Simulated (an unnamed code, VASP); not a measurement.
# SnS2 (Berndtite-2T): VASP beside the unnamed code

One calculation is typed for both programs; each brings its own data sets. How far apart do they land? The cell is taken from a series of runs on this material, whose earlier steps may have relaxed, scaled, displaced or heated it; both programs get it as it stands.

Program: the unnamed code. Level of theory: plane waves, with VASP 6.6.1 beside it; PBE with D3(BJ). Results are calculated unless marked as measured.

## Step 1: Starting point

It takes space group P-3m1 (No. 164, trigonal). Conventional cell: a = 3.596 Å, b = 3.596 Å, c = 5.905 Å, α = 90.00°, β = 90.00°, γ = 120.00°. Nearest to S lie 3 Sn at 2.56 Å. Sn has 6 S at 2.56 Å nearest. Farther neighbours and most contacts between anions are not listed.

Coordinates:

```cif
data_structure
_symmetry_space_group_name_H-M 'P 1'
_symmetry_Int_Tables_number 1
_cell_length_a 3.5962
_cell_length_b 3.5962
_cell_length_c 5.9047
_cell_angle_alpha 90.000
_cell_angle_beta 90.000
_cell_angle_gamma 120.000
_cell_volume 66.13
loop_
_atom_site_label
_atom_site_type_symbol
_atom_site_fract_x
_atom_site_fract_y
_atom_site_fract_z
_atom_site_occupancy
S1 S 0.33333 0.66667 0.25472 1
S2 S 0.66667 0.33333 0.74528 1
Sn3 Sn 0.00000 0.00000 0.00000 1
```

## Step 2: unnamed code: zone-centre phonons, PBE with D3(BJ)

The unnamed code runs on its PAW soft_1 files.

Second derivatives magnify differences that forces hide, and they need a tight electronic threshold.

input.yaml

```yaml
crystal:
  lattice:
    - [3.5961518103, 0.0, 0.0]
    - [-1.7980759052, 3.1143588235, 0.0]
    - [0.0, 0.0, 5.9046712462]
  atoms:
    - { symbol: S, position: [0.3333333333, 0.6666666667, 0.2547161433] }
    - { symbol: S, position: [0.6666666667, 0.3333333333, 0.7452838567] }
    - { symbol: Sn, position: [0.0, 0.0, 0.0] }
kpoints:
  mp_grid: { grid: [12, 12, 8] }
hamiltonian:
  xc: pbe
  dispersion: d3bj
  pseudopotentials: { kind: paw, paw: { folder: soft_1 } }
scf:
  occupations: { method: fixed }
output:
  eigenvalues: true
phonons:
  method: dfpt
  dielectric: true
  rigid_motions: translations
```

On the command line:

```
$ dft run input.yaml --threads 4 --pin off --max-ram 10240MiB --backend cpu --events-out ev --progress --plain --runs-dir out
```

Numbers of over 12 decimals in the logs are rounded to 6 here.

What it wrote:

```text
Engine: dft, aarch64-unknown-linux-gnu
Pseudopotentials: kind: paw
Pseudopotential: S, paw, valence charge 6, recommended cutoff 420 eV (normal), soft_1/S.paw
Pseudopotential: Sn, paw, valence charge 14, recommended cutoff 420 eV (normal), soft_1/Sn.paw
Functional definition: PBE
  parameter kappa = 0.804
  parameter beta = 0.066725
  exchange = pbe_x(kappa = kappa, mu = beta*pi^2/3)
  correlation = pbe_c(beta = beta)
Crystal: 3 atoms, lattice volume = 66.131 Å³
Basis set: ecut = 420 eV, 1291 PW (Γ), exchange–correlation on 50×50×80 points (8 copies of the dense FFT grid, shifted against one another)
Bands: 17, of which v1, the nominal top of the filled ones, is band 13 counted from 1 (12 counted from 0)
Symmetry: 12 space group operations
k-points: 320 of 1152 (irreducible under 2 space group operations, time reversal used)
Non-local potential: S, projectors of the file, l = 0: 2, l = 1: 2, l = 2: 1
Non-local potential: Sn, projectors of the file, l = 0: 2, l = 1: 2, l = 2: 2, l = 3: 1
PAW form: soft (Blöchl's): semilocal exchange-correlation on the pseudo side does not see the compensation charge
PAW one-centre angular grid: S, 110 points (default); XC on 64 Gauss nodes
PAW one-centre angular grid: Sn, 590 points (default); XC on 64 Gauss nodes
Initial density: superposition of atomic densities (chi_scale 0.1, normalization cell, long waves kept (reshape's long-wave potential 0.09 eV rms))
Initial wavefunctions: pseudopotential atomic-orbital guess
Functional: x = pbe(κ = 0.804, μ = 0.219515), c = pbe(β = 0.066725)
SCF iter   1: F=—  HF=-7830.678951 eV  |F-HF|=—  |Δ(HF+E_count)|=         —  Δρ=3.31e-2  dr2=8.97e-1  ethr=3.10e-3  ⟨swp⟩=5.0  Hψ=27022  notcnv=0  defer=619
preconditioner: auto → Resta (q_TF=auto, 2.335 Å⁻¹)  ε∞=3.0  [insulator: Δε(μ)=1.574 eV  Ē_g=16.275 eV  n_scr=22 (ndim 8)  ℏωp=23.3 eV  f_vac=0.004  ε∞_Penn≈3.0]
SCF iter   2: F=—  HF=-7830.474629 eV  |F-HF|=—  |Δ(HF+E_count)|=   2.04e-1  Δρ=1.71e-2  dr2=1.92e-1  ethr=3.10e-3  ⟨swp⟩=2.0  Hψ=8586  notcnv=0  defer=621
SCF iter   3: F=—  HF=-7830.449286 eV  |F-HF|=—  |Δ(HF+E_count)|=   2.53e-2  Δρ=3.48e-3  dr2=5.57e-3  ethr=7.37e-4  ⟨swp⟩=2.0  Hψ=7726  notcnv=0  defer=629
SCF iter   4: F=—  HF=-7830.451570 eV  |F-HF|=—  |Δ(HF+E_count)|=   2.28e-3  Δρ=8.90e-4  dr2=7.84e-4  ethr=2.14e-5  ⟨swp⟩=3.1  Hψ=10532  notcnv=0  defer=635
SCF iter   5: F=—  HF=-7830.451417 eV  |F-HF|=—  |Δ(HF+E_count)|=   1.52e-4  Δρ=2.78e-4  dr2=9.95e-5  ethr=3.02e-6  ⟨swp⟩=2.0  Hψ=10127  notcnv=0  defer=635
SCF iter   6: F=—  HF=-7830.451495 eV  |F-HF|=—  |Δ(HF+E_count)|=   7.76e-5  Δρ=2.06e-4  dr2=7.02e-5  ethr=3.83e-7  ⟨swp⟩=3.0  Hψ=9662  notcnv=0  defer=635
SCF iter   7: F=—  HF=-7830.451479 eV  |F-HF|=—  |Δ(HF+E_count)|=   1.54e-5  Δρ=8.74e-5  dr2=1.07e-5  ethr=2.70e-7  ⟨swp⟩=2.1  Hψ=6468  notcnv=0  defer=352
SCF iter   8: F=—  HF=-7830.451477 eV  |F-HF|=—  |Δ(HF+E_count)|=   2.26e-6  Δρ=7.89e-6  dr2=6.81e-8  ethr=4.12e-8  ⟨swp⟩=2.0  Hψ=7215  notcnv=0  defer=31
SCF iter   9: F=—  HF=-7830.451478 eV  |F-HF|=—  |Δ(HF+E_count)|=   3.85e-7  Δρ=2.32e-6  dr2=8.19e-9  ethr=2.62e-10  ⟨swp⟩=2.8  Hψ=8567  notcnv=0  defer=17
SCF iter  10: F=-7830.451478 eV  HF=-7830.451478 eV  |F-HF|=7.46e-11  |Δ(HF+E_count)|=   6.42e-9  Δρ=2.53e-7  dr2=6.09e-11  ethr=1.00e-12  ⟨swp⟩=9.7  Hψ=45402  notcnv=0
SCF 1 converged in 10 iterations: F = -7830.451478 eV  dr2 = 6.09e-11
  greatest PAW one-centre occupation: 0.993 electrons in one spin orbital (limit 2), on the Sn atom at site 2 (counted from 0), in its partial waves of l = 2
DFPT response loops at Γ: preconditioner auto → Resta (q_TF=auto, 2.335 Å⁻¹)  ε∞=6.5 (no band partly filled); β = 1.00, the filter's whole step (`scf.mixing.beta` (0.50) is not read by the response loops at its default; to damp them type it under 1.00, their step now; it binds the ground state too); Broyden in place of MSR1
── the response to a field inside a basis, on 12×12×8 k-points: an SCF that follows is theirs, and a resumed run solves both again ──
Bands: 14, of which v1, the nominal top of the filled ones, is band 13 counted from 1 (12 counted from 0)
k-points: 312 of 1152 (irreducible under 4 space group operations)
Initial density: handed on by an earlier stage of this run
Initial wavefunctions: pseudopotential atomic-orbital guess (no wavefunctions were taken with the density)
Eigensolver: Dense (312 Hₖ)
SCF iter   1: F=—  HF=-7830.441956 eV  |F-HF|=—  |Δ(HF+E_count)|=         —  Δρ=1.06e-4  dr2=1.32e-6  ethr=1.00e-1
preconditioner: auto → Resta (q_TF=auto, 2.335 Å⁻¹)  ε∞=4.0  [insulator: Δε(μ)=1.374 eV  Ē_g=13.545 eV  n_scr=22 (ndim 8)  ℏωp=23.3 eV  f_vac=0.019  ε∞_Penn≈4.0]
SCF iter   2: F=—  HF=-7830.441959 eV  |F-HF|=—  |Δ(HF+E_count)|=   2.96e-6  Δρ=5.66e-5  dr2=4.24e-7  ethr=5.10e-9
SCF iter   3: F=-7830.441960 eV  HF=-7830.441960 eV  |F-HF|=8.34e-9  |Δ(HF+E_count)|=   1.24e-6  Δρ=6.66e-6  dr2=1.77e-8  ethr=1.63e-9
SCF 1 converged in 3 iterations: F = -7830.441960 eV  dr2 = 1.77e-8
DFPT response loops at Γ: preconditioner auto → Resta (q_TF=auto, 2.335 Å⁻¹)  ε∞=6.6 (no band partly filled); β = 1.00, the filter's whole step (`scf.mixing.beta` (0.50) is not read by the response loops at its default; to damp them type it under 1.00, their step now; it binds the ground state too); Broyden in place of MSR1
SCF converged after 10 iterations
Free energy (F): -7830.451478 eV
Harris-Foulkes:  -7830.451478 eV  (|F-HF|=7.46e-11)
Internal energy: -7830.451478 eV  (E = F + TS)
E sigma→0 (E₀):  -7830.451478 eV
Fermi energy:    6.897927 eV
--- Per-component energies (eV) ---
  E_band       = -109.469394
  E_kinetic    = 380.484026
  E_local      = -1723.470082  (includes V_loc(G=0)·N_el)
  E_nonlocal   = 214.679740
  E_hartree    = 805.222085
  E_xc         = -303.004555
  E_vxc        = -245.017390  (∫ρ·V_xc dr)
  E_paw        = -5589.226863  (= ΣΔE_a)
  E_vpaw       = -346.590052  (= ΣTr[D̂ρ^β])
  E_aug_tail   = 0.000299  (compensation charges beyond the density's cutoff)
  E_ewald      = -1614.127338
  E_disp       = -1.008790  (pairwise vdW)
  E_smearing   = -0.000000  (= −TS)
  E_closure    = 0.000000  (closes the sum)
  Σ components = -7830.451478   (vs F -7830.451478, Δ=0.00e0)
--- Band table (eV; the first three rows and the last of 320) ---
  k-point 0: bands = [... 9 lower, 6.3986, 6.6584, 6.6584, 6.7915, 9.0108, 10.7631, 12.5181, 12.5181]
  k-point 1: bands = [... 9 lower, 6.3780, 6.4489, 6.6864, 6.6864, 9.2733, 10.7764, 12.4769, 12.4769]
  k-point 2: bands = [... 9 lower, 6.3395, 6.3395, 6.7429, 6.7429, 9.7490, 10.8068, 12.3809, 12.3809]
  k-point 319: bands = [... 9 lower, 3.3032, 4.1029, 6.1979, 6.4080, 9.7406, 11.9951, 12.6085, 13.7716]
--- Phonons (Γ-DFPT): 4 representative perturbations + reference, on 320 of 1152 k-points (Σ response iterations 12) ---
  k mesh reduced under 2 symmetry operations, with k and −k counted as one. Each operation leaves every solved perturbation unchanged. A smaller set is not considered because the run solves the response to a homogeneous field
  ASR residual: 1.272e-4 → 0.000e0 eV/Å²; symmetrization residual: 4.488e-6 eV/Å²
  pairwise dispersion correction: d3bj (s6 = 1.0, s8 = 0.7875, a1 = 0.4289, a2_bohr = 4.4407), with the weights of each atom's references fixed at the reference crystal's, and the forces and stress that the weights' published response gives there kept as a pressure on the atom's counted neighbours (hamiltonian.dispersion)
  ASR residual per site (eV/Å²): 5.85e-5 5.85e-5 1.27e-4
  Γ frequencies (cm⁻¹): 0.00 0.00 0.00 206.43 206.43 209.37 209.37 318.00 348.20
  ε∞ (high-frequency dielectric tensor):
        8.618395    -0.000000    -0.000000
       -0.000000     8.618395     0.000000
       -0.000000     0.000000     6.458526
  ε⁰ (static dielectric tensor: ions relaxed, cell fixed):
       18.196852     0.000000    -0.000000
        0.000000    18.196852     0.000000
       -0.000000     0.000000     6.996297
  ε⁰ − ε∞ (ionic part):
        9.578457     0.000000    -0.000000
        0.000000     9.578457     0.000000
       -0.000000     0.000000     0.537771
  softest optical mode at Γ: 206.43 cm⁻¹; the repairs (sum rule, projections) moved no ω² at Γ by more than (0.92 cm⁻¹)²
  Born effective charges Z* (e; rows j = field, columns β = displacement):
    site 0:
        -2.42344   -0.00000   -0.00000
         0.00000   -2.42344    0.00000
        -0.00000    0.00000   -0.95499
    site 1:
        -2.42344   -0.00000   -0.00000
        -0.00000   -2.42344    0.00000
        -0.00000    0.00000   -0.95499
    site 2:
         4.84687    0.00000    0.00000
         0.00000    4.84687   -0.00000
         0.00000   -0.00000    1.90998
  Z* charge neutrality: 1.972e-3 e pre-enforcement
  solved inside a basis spanned on kpoints, on 12×12×8 k-points, its susceptibility summed on 16×16×8: ε∞ is read to err by 3.4e-2, Z* by 2.4e-2 e (field_mesh: kpoints solves on kpoints); Z* is corrected for what the basis lacks
  optical modes at Γ without the LO–TO term, one row a degenerate level:
      ω (cm⁻¹)  modes    IR ((D/Å)²/amu)
        206.43      2             0.0000
        209.37      2            26.0364
        318.00      1             0.0000
        348.20      1             2.0216
  optical modes at Γ + LO–TO along q̂ = [1.0000, 0.0000, 0.0000]:
      ω (cm⁻¹)  modes    IR ((D/Å)²/amu)
        206.43      2             0.0000
        209.37      1            13.0182
[...]
optical modes at Γ + LO–TO along q̂ = [0.0000, 1.0000, 0.0000]:
      ω (cm⁻¹)  modes    IR ((D/Å)²/amu)
[...]
209.37      1            13.0182
        304.22      1            13.0182
        318.00      1             0.0000
        348.20      1             2.0216
  optical modes at Γ + LO–TO along q̂ = [0.0000, 0.0000, 1.0000]:
      ω (cm⁻¹)  modes    IR ((D/Å)²/amu)
        206.43      2             0.0000
        209.37      2            26.0364
        318.00      1             0.0000
        362.40      1             2.0216
```

Elapsed: 1.8 min, on 4 threads of Arm Neoverse V2, shared host; peak memory 1.6 GiB.

In the SCF lines HF is the Harris–Foulkes energy and dr2 the Hartree energy of the density residual, in eV; the loop may stop once dr2 is under the threshold and the program's other checks hold. Hψ counts applications of the Hamiltonian.

(Part 1 of 2 ends here.)

[Lines on the potential files, build, host, timing and source positions are cut from VASP's logs without a mark.]

[Logs are printed without paths, hosts, clocks, repeated set-up lines and the standing remarks that a program may print on its own settings, such as how far it seeks lower states.]

[Hosts, paths, dates, database ids (printed as entryN), source tags and the programs' standing remarks are cut or masked in the printed files.]

[VASP runs that did not converge can be left out without a line of their own.]
